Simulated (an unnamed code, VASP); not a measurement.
**BiTeBr in two plane-wave programs**

One calculation is typed for both programs; each brings its own data sets and cutoff. How far apart do they land?

Main program and level: unnamed code; plane waves, with VASP 6.6.1 beside it; zone-centre phonons at PBEsol with D3(BJ).

### Step 1. The starting structure

The structure is trigonal, space group P3m1 (No. 156). The conventional cell has a = 4.202 Å, b = 4.202 Å, c = 6.247 Å, α = 90.00°, β = 90.00°, γ = 120.00°. Nearest to Bi lie 3 Te at 2.99 Å and 3 Br at 3.07 Å. Nearest to Te lie 3 Bi at 2.99 Å. Br has 3 Bi at 3.07 Å nearest. Farther neighbours and most contacts between anions are not listed.

Structure file:

```xyz
3
Lattice="4.2015 0.0000 0.0000 -2.1008 3.6386 0.0000 0.0000 0.0000 6.2468" Properties=species:S:1:pos:R:3 pbc="T T T"
Bi    0.0000    0.0000    0.0434
Te    0.0000    2.4257    1.7936
Br    2.1008    1.2129    4.4099
```

### Step 2. VASP: zone-centre phonons, PBEsol with D3(BJ)

Second derivatives magnify differences that forces hide, and they need a tight electronic threshold.

Lines of VASP's logs that name or quote its potential files are left out.

Input file INCAR:

```
SYSTEM = BiTeBr
PREC = Accurate
ENCUT = 450
EDIFF = 1E-08
NELM = 100
ISMEAR = 0
SIGMA = 0.03
LREAL = .FALSE.
ALGO = Normal
GGA = PS
IVDW = 12
NBANDS = 20
LORBIT = 11
LWAVE = .FALSE.
LCHARG = .FALSE.
KPAR = 2
IBRION = 6
NFREE = 2
POTIM = 0.015
NSW = 1
ISIF = 2
```

Input file POSCAR:

```
BiTeBr
1.0
    4.2015126967      0.0000000000      0.0000000000
   -2.1007563484      3.6386167297      0.0000000000
    0.0000000000      0.0000000000      6.2467915766
Bi Te Br
1 1 1
Direct
    0.0000000000      0.0000000000      0.0069424943
    0.3333333333      0.6666666667      0.2871186915
    0.6666666667      0.3333333333      0.7059388142
```

Input file KPOINTS:

```
Automatic mesh
0
Gamma
6 6 4
0 0 0
```

PAW data sets: Bi_d, Te and Br (PBE family, release 64).

Launch:

```
$ mpirun -np 2 vasp_std
```

Numbers of over 12 decimals in the logs are rounded to 6 here.

Log:

```text
[banner, memory and clock lines left out]
running    2 mpi-ranks, on    1 nodes
 distrk:  each k-point on    1 cores,    2 groups
 distr:  one band on    1 cores,    1 groups

 POSCAR found type information on POSCAR BiTeBr
 POSCAR found :  3 types and       3 ions
|                                                                             |
|               ----> ADVICE to this user running VASP <----                  |
|                                                                             |
|     You enforced a specific xc type in the INCAR file but a different       |
|     [... a line on the potential file left out ...]
|     I HOPE YOU KNOW WHAT YOU ARE DOING!                                     |
|                                                                             |

 LDA part: xc-table for (Slater+PW92), standard interpolation
 POSCAR, INCAR and KPOINTS ok, starting setup
 FFT: planning ... GRIDC
 FFT: planning ... GRID_SOFT
 FFT: planning ... GRID
 WAVECAR not read
 entering main loop
       N       E                     dE             d eps       ncg     rms          rms(c)
DAV:   1     0.220308396810E+03    0.22031E+03   -0.12032E+04   960   0.120E+03
DAV:   2     0.856072056658E+01   -0.21175E+03   -0.20404E+03  1092   0.313E+02
DAV:   3    -0.107399517347E+02   -0.19301E+02   -0.19087E+02  1212   0.105E+02
DAV:   4    -0.112571731070E+02   -0.51722E+00   -0.51663E+00  1096   0.198E+01
DAV:   5    -0.112780474801E+02   -0.20874E-01   -0.20874E-01  1396   0.386E+00    0.649E+00
DAV:   6    -0.110489223838E+02    0.22913E+00   -0.72198E-01  1144   0.500E+00    0.435E+00
DAV:   7    -0.110472221124E+02    0.17003E-02   -0.18651E-01  1136   0.203E+00    0.128E+00
DAV:   8    -0.110458627495E+02    0.13594E-02   -0.14720E-02  1100   0.847E-01    0.448E-01
DAV:   9    -0.110461766588E+02   -0.31391E-03   -0.28859E-03  1108   0.343E-01    0.894E-02
DAV:  10    -0.110461668429E+02    0.98159E-05   -0.18305E-04  1272   0.804E-02    0.440E-02
DAV:  11    -0.110461860819E+02   -0.19239E-04   -0.56938E-05  1100   0.384E-02    0.179E-02
DAV:  12    -0.110461855183E+02    0.56364E-06   -0.48865E-06  1204   0.141E-02    0.714E-03
DAV:  13    -0.110461855343E+02   -0.15999E-07   -0.10181E-06  1120   0.618E-03    0.217E-03
DAV:  14    -0.110461855112E+02    0.23063E-07   -0.14132E-07  1088   0.267E-03    0.632E-04
DAV:  15    -0.110461854914E+02    0.19798E-07   -0.14518E-08   840   0.702E-04    0.494E-04
DAV:  16    -0.110461854985E+02   -0.71150E-08   -0.27588E-09   656   0.437E-04
   1 F= -.12141245E+02 E0= -.12141245E+02  d E =-.691813E-11
[... from here on, the cycles between the ionic steps are left out ...]
   2 F= -.12140831E+02 E0= -.12140831E+02  d E =-.255209E-11
   3 F= -.12140831E+02 E0= -.12140831E+02  d E =-.254619E-11
   5 F= -.12140142E+02 E0= -.12140142E+02  d E =-.422686E-12
   6 F= -.12140717E+02 E0= -.12140717E+02  d E =-.349961E-12
   7 F= -.12140717E+02 E0= -.12140717E+02  d E =-.349665E-12
   8 F= -.12140320E+02 E0= -.12140320E+02  d E =-.166215E-11
   9 F= -.12140371E+02 E0= -.12140371E+02  d E =-.374486E-12
  10 F= -.12141042E+02 E0= -.12141042E+02  d E =-.113962E-11
  11 F= -.12141042E+02 E0= -.12141042E+02  d E =-.113820E-11
  12 F= -.12140894E+02 E0= -.12140894E+02  d E =-.207116E-11
 Finite differences progress:
  Degree of freedom:   6/  6
  Displacement:        1/  2
  Total:              11/ 12
 bond charge predicted
       N       E                     dE             d eps       ncg     rms          rms(c)
DAV:   1    -0.110420760521E+02    0.38550E-02   -0.12409E+00  1128   0.430E+00    0.367E-01
DAV:   2    -0.110458187960E+02   -0.37427E-02   -0.42096E-02  1068   0.102E+00    0.112E-01
DAV:   3    -0.110457697254E+02    0.49071E-04   -0.72569E-04  1108   0.164E-01    0.105E-01
DAV:   4    -0.110457357092E+02    0.34016E-04   -0.83944E-05  1104   0.471E-02    0.636E-02
DAV:   5    -0.110457256996E+02    0.10010E-04   -0.43376E-05  1168   0.318E-02    0.693E-03
DAV:   6    -0.110457263463E+02   -0.64672E-06   -0.81483E-06  1068   0.144E-02    0.788E-03
DAV:   7    -0.110457263388E+02    0.75138E-08   -0.22052E-07  1136   0.269E-03    0.603E-03
DAV:   8    -0.110457262892E+02    0.49591E-07   -0.28276E-07  1132   0.306E-03    0.184E-03
DAV:   9    -0.110457262976E+02   -0.83187E-08   -0.75820E-08  1092   0.134E-03
  13 F= -.12140879E+02 E0= -.12140879E+02  d E =-.294457E-12
 Finite differences progress:
  Degree of freedom:   6/  6
  Displacement:        2/  2
  Total:              12/ 12
```

Hardware: 2 MPI ranks of Intel Xeon 6975P-C (Granite Rapids), shared host.

OUTCAR, selected parts (step 2):

```text
ion  position               nearest neighbor table
   1  0.000  0.000  0.007-   2 2.99   2 2.99   2 2.99   3 3.07   3 3.07   3 3.07
   2  0.333  0.667  0.287-   1 2.99   1 2.99   1 2.99
   3  0.667  0.333  0.706-   1 3.07   1 3.07   1 3.07

  LATTYP: Found a hexagonal cell.
 ALAT       =     4.2015126967
 C/A-ratio  =     1.4867958346

 Subroutine GETGRP returns: Found  6 space group operations
 (whereof  6 operations were pure point group operations)

The static configuration has the point symmetry C_3v.

 Found     24 irreducible k-points:

   k-points           NKPTS =     24   k-points in BZ     NKDIM =     24   number of bands    NBANDS=     20

   dimension x,y,z NGX =    30 NGY =   30 NGZ =   48
   dimension x,y,z NGXF=    60 NGYF=   60 NGZF=   96

   ENCUT  =  450.0 eV  33.07 Ry    5.75 a.u.   7.27  7.27 10.80*2*pi/ulx,y,z

   NELECT =      28.0000    total number of electrons

 k-points in reciprocal lattice and weights: Automatic mesh
   0.00000000  0.00000000  0.00000000       0.007
   0.16666667 -0.00000000  0.00000000       0.042
   0.33333333 -0.00000000  0.00000000       0.042
   0.50000000 -0.00000000  0.00000000       0.021
   0.16666667  0.16666667  0.00000000       0.042
   0.33333333  0.16666667  0.00000000       0.083
   0.33333333  0.33333333  0.00000000       0.014
   0.00000000  0.00000000  0.25000000       0.014
   0.16666667 -0.00000000  0.25000000       0.042
[...]
0.33333333  0.16666667  0.50000000       0.083
   0.33333333  0.33333333  0.50000000       0.014

 Edisp (eV)   -1.09496

 average (electrostatic) potential at core
       1-106.0055       2 -89.1064       3 -60.7546

 E-fermi :   4.8753

 k-point     1 :       0.0000    0.0000    0.0000
  band No.  band energies     occupation
    ...
     10       2.4276      2.00000
     11       2.4276      2.00000
     12       3.5330      2.00000
     13       3.7595      2.00000
     14       3.7595      2.00000
     15       6.3115      0.00000
     16       6.9693      0.00000
     17       6.9693      0.00000
     18      10.9616      0.00000
     19      11.5121      0.00000
    ...

 k-point     2 :       0.1667   -0.0000    0.0000
  band No.  band energies     occupation
    ...
     10       1.8361      2.00000
     11       2.0893      2.00000
     12       3.7192      2.00000
     13       3.7313      2.00000
     14       4.1547      2.00000
     15       6.2844      0.00000
     16       7.0895      0.00000
     17       7.1288      0.00000
     18      10.1761      0.00000
     19      11.1835      0.00000
    ...

 k-point     3 :       0.3333   -0.0000    0.0000
  band No.  band energies     occupation
    ...
     10       0.9621      2.00000
     11       1.5713      2.00000
     12       2.6038      2.00000
     13       3.6066      2.00000
     14       4.1442      2.00000
     15       6.2406      0.00000
     16       7.2038      0.00000
     17       8.1074      0.00000
     18       9.0625      0.00000
     19      12.0179      0.00000
    ...

 Edisp (eV)   -1.09515

  Total      -0.05708    -0.05708    -0.08019     0.00000     0.00000     0.00000
  in kB      -0.95767    -0.95767    -1.34536     0.00000     0.00000     0.00000
  external pressure =       -1.09 kB  Pullay stress =        0.00 kB

  energy-cutoff  :      450.00
  volume of cell :       95.50
      direct lattice vectors                 reciprocal lattice vectors
     4.201512697  0.000000000  0.000000000     0.238009515  0.137414858  0.000000000
    -2.100756348  3.638616730  0.000000000     0.000000000  0.274829715  0.000000000
     0.000000000  0.000000000  6.246791577     0.000000000  0.000000000  0.160082178

 POSITION                                       TOTAL-FORCE (eV/Angst)
 -----------------------------------------------------------------------------------
      0.00000      0.00000      0.04337        -0.000000      0.000000     -0.034742
     -0.00000      2.42574      1.79357         0.000000      0.000000     -0.012999
      2.10076      1.21287      4.39485        -0.000000      0.000000      0.047741
 -----------------------------------------------------------------------------------
    total drift:                                0.000000     -0.000000     -0.000182

  FREE ENERGIE OF THE ION-ELECTRON SYSTEM (eV)
  ---------------------------------------------------
  free  energy   TOTEN  =       -12.1408785469 eV

  energy  without entropy=      -12.1408785469  energy(sigma->0) =      -12.14087855

 Eigenvectors and eigenvalues of the dynamical matrix
 ----------------------------------------------------

   1 f  =    4.947918 THz    31.088687 2PiTHz  165.044788 cm-1    20.462937 meV
             X         Y         Z           dx          dy          dz
      0.000000  0.000000  0.043368    -0.000000   -0.000000   -0.653334
     -0.000000  2.425744  1.793571     0.000000    0.000000    0.749099
      2.100756  1.212872  4.409853    -0.000000   -0.000000    0.109573

   2 f  =    3.601034 THz    22.625967 2PiTHz  120.117581 cm-1    14.892675 meV
             X         Y         Z           dx          dy          dz
      0.000000  0.000000  0.043368    -0.207879    0.398846    0.000000
     -0.000000  2.425744  1.793571     0.384763   -0.738226    0.000000
      2.100756  1.212872  4.409853    -0.149543    0.286921   -0.000000

   3 f  =    3.601034 THz    22.625967 2PiTHz  120.117581 cm-1    14.892675 meV
             X         Y         Z           dx          dy          dz
      0.000000  0.000000  0.043368     0.398846    0.207879   -0.000000
     -0.000000  2.425744  1.793571    -0.738226   -0.384763   -0.000000
      2.100756  1.212872  4.409853     0.286921    0.149543    0.000000

   4 f  =    3.447055 THz    21.658482 2PiTHz  114.981362 cm-1    14.255866 meV
             X         Y         Z           dx          dy          dz
      0.000000  0.000000  0.043368     0.000000   -0.000000    0.267548
     -0.000000  2.425744  1.793571    -0.000000    0.000000    0.363850
      2.100756  1.212872  4.409853    -0.000000    0.000000   -0.892206

   5 f  =    2.422654 THz    15.221983 2PiTHz   80.811033 cm-1    10.019287 meV
             X         Y         Z           dx          dy          dz
      0.000000  0.000000  0.043368    -0.250104    0.479844   -0.000000
     -0.000000  2.425744  1.793571     0.015819   -0.030350   -0.000000
      2.100756  1.212872  4.409853     0.388368   -0.745115   -0.000000

   6 f  =    2.422654 THz    15.221983 2PiTHz   80.811033 cm-1    10.019287 meV
             X         Y         Z           dx          dy          dz
      0.000000  0.000000  0.043368     0.479844    0.250104    0.000000
     -0.000000  2.425744  1.793571    -0.030350   -0.015819    0.000000
      2.100756  1.212872  4.409853    -0.745115   -0.388368    0.000000

   7 f/i=    0.000919 THz     0.005777 2PiTHz    0.030667 cm-1     0.003802 meV
             X         Y         Z           dx          dy          dz
      0.000000  0.000000  0.043368    -0.000000    0.000000    0.708218
     -0.000000  2.425744  1.793571    -0.000000    0.000000    0.553592
      2.100756  1.212872  4.409853    -0.000000    0.000000    0.438135

   8 f/i=    0.009082 THz     0.057062 2PiTHz    0.302934 cm-1     0.037559 meV
             X         Y         Z           dx          dy          dz
      0.000000  0.000000  0.043368     0.614853   -0.356177    0.000000
     -0.000000  2.425744  1.793571     0.478509   -0.277195    0.000000
      2.100756  1.212872  4.409853     0.376466   -0.218082    0.000000

   9 f/i=    0.009082 THz     0.057062 2PiTHz    0.302934 cm-1     0.037559 meV
             X         Y         Z           dx          dy          dz
      0.000000  0.000000  0.043368    -0.356177   -0.614853    0.000000
     -0.000000  2.425744  1.793571    -0.277195   -0.478509    0.000000
      2.100756  1.212872  4.409853    -0.218082   -0.376466    0.000000

 ELASTIC MODULI CONTR FROM IONIC RELAXATION (kBar)
 Direction    XX          YY          ZZ          XY          YZ          ZX
 --------------------------------------------------------------------------------
 XX        -232.9072    -62.9492   -224.8325      0.0000    162.5763     -0.0000
 YY         -62.9492   -232.9072   -224.8325      0.0000   -162.5763      0.0000
 ZZ        -224.8325   -224.8325   -342.8213      0.0000     -0.0000      0.0000
 XY           0.0000      0.0000      0.0000    -84.9790      0.0000    162.5763
 YZ         162.5763   -162.5763     -0.0000      0.0000   -315.4465      0.0000
 ZX          -0.0000      0.0000      0.0000    162.5763      0.0000   -315.4464
 --------------------------------------------------------------------------------

 total charge
# of ion       s       p       d       tot
------------------------------------------
    1        1.610   1.110   9.956  12.675
    2        1.410   1.917   0.028   3.355
    3        1.617   3.184   0.016   4.817
--------------------------------------------------
tot          4.637   6.211  10.000  20.848

[... 3 further parts left out ...]
```

(Part 1 of 2 ends here.)

[Lines on the potential files, build, host, timing and source positions are cut from VASP's logs without a mark.]

[Logs are printed without paths, hosts, clocks, repeated set-up lines and the standing remarks that a program may print on its own settings, such as how far it seeks lower states.]

[Hosts, paths, dates, database ids (printed as entryN), source tags and the programs' standing remarks are cut or masked in the printed files.]
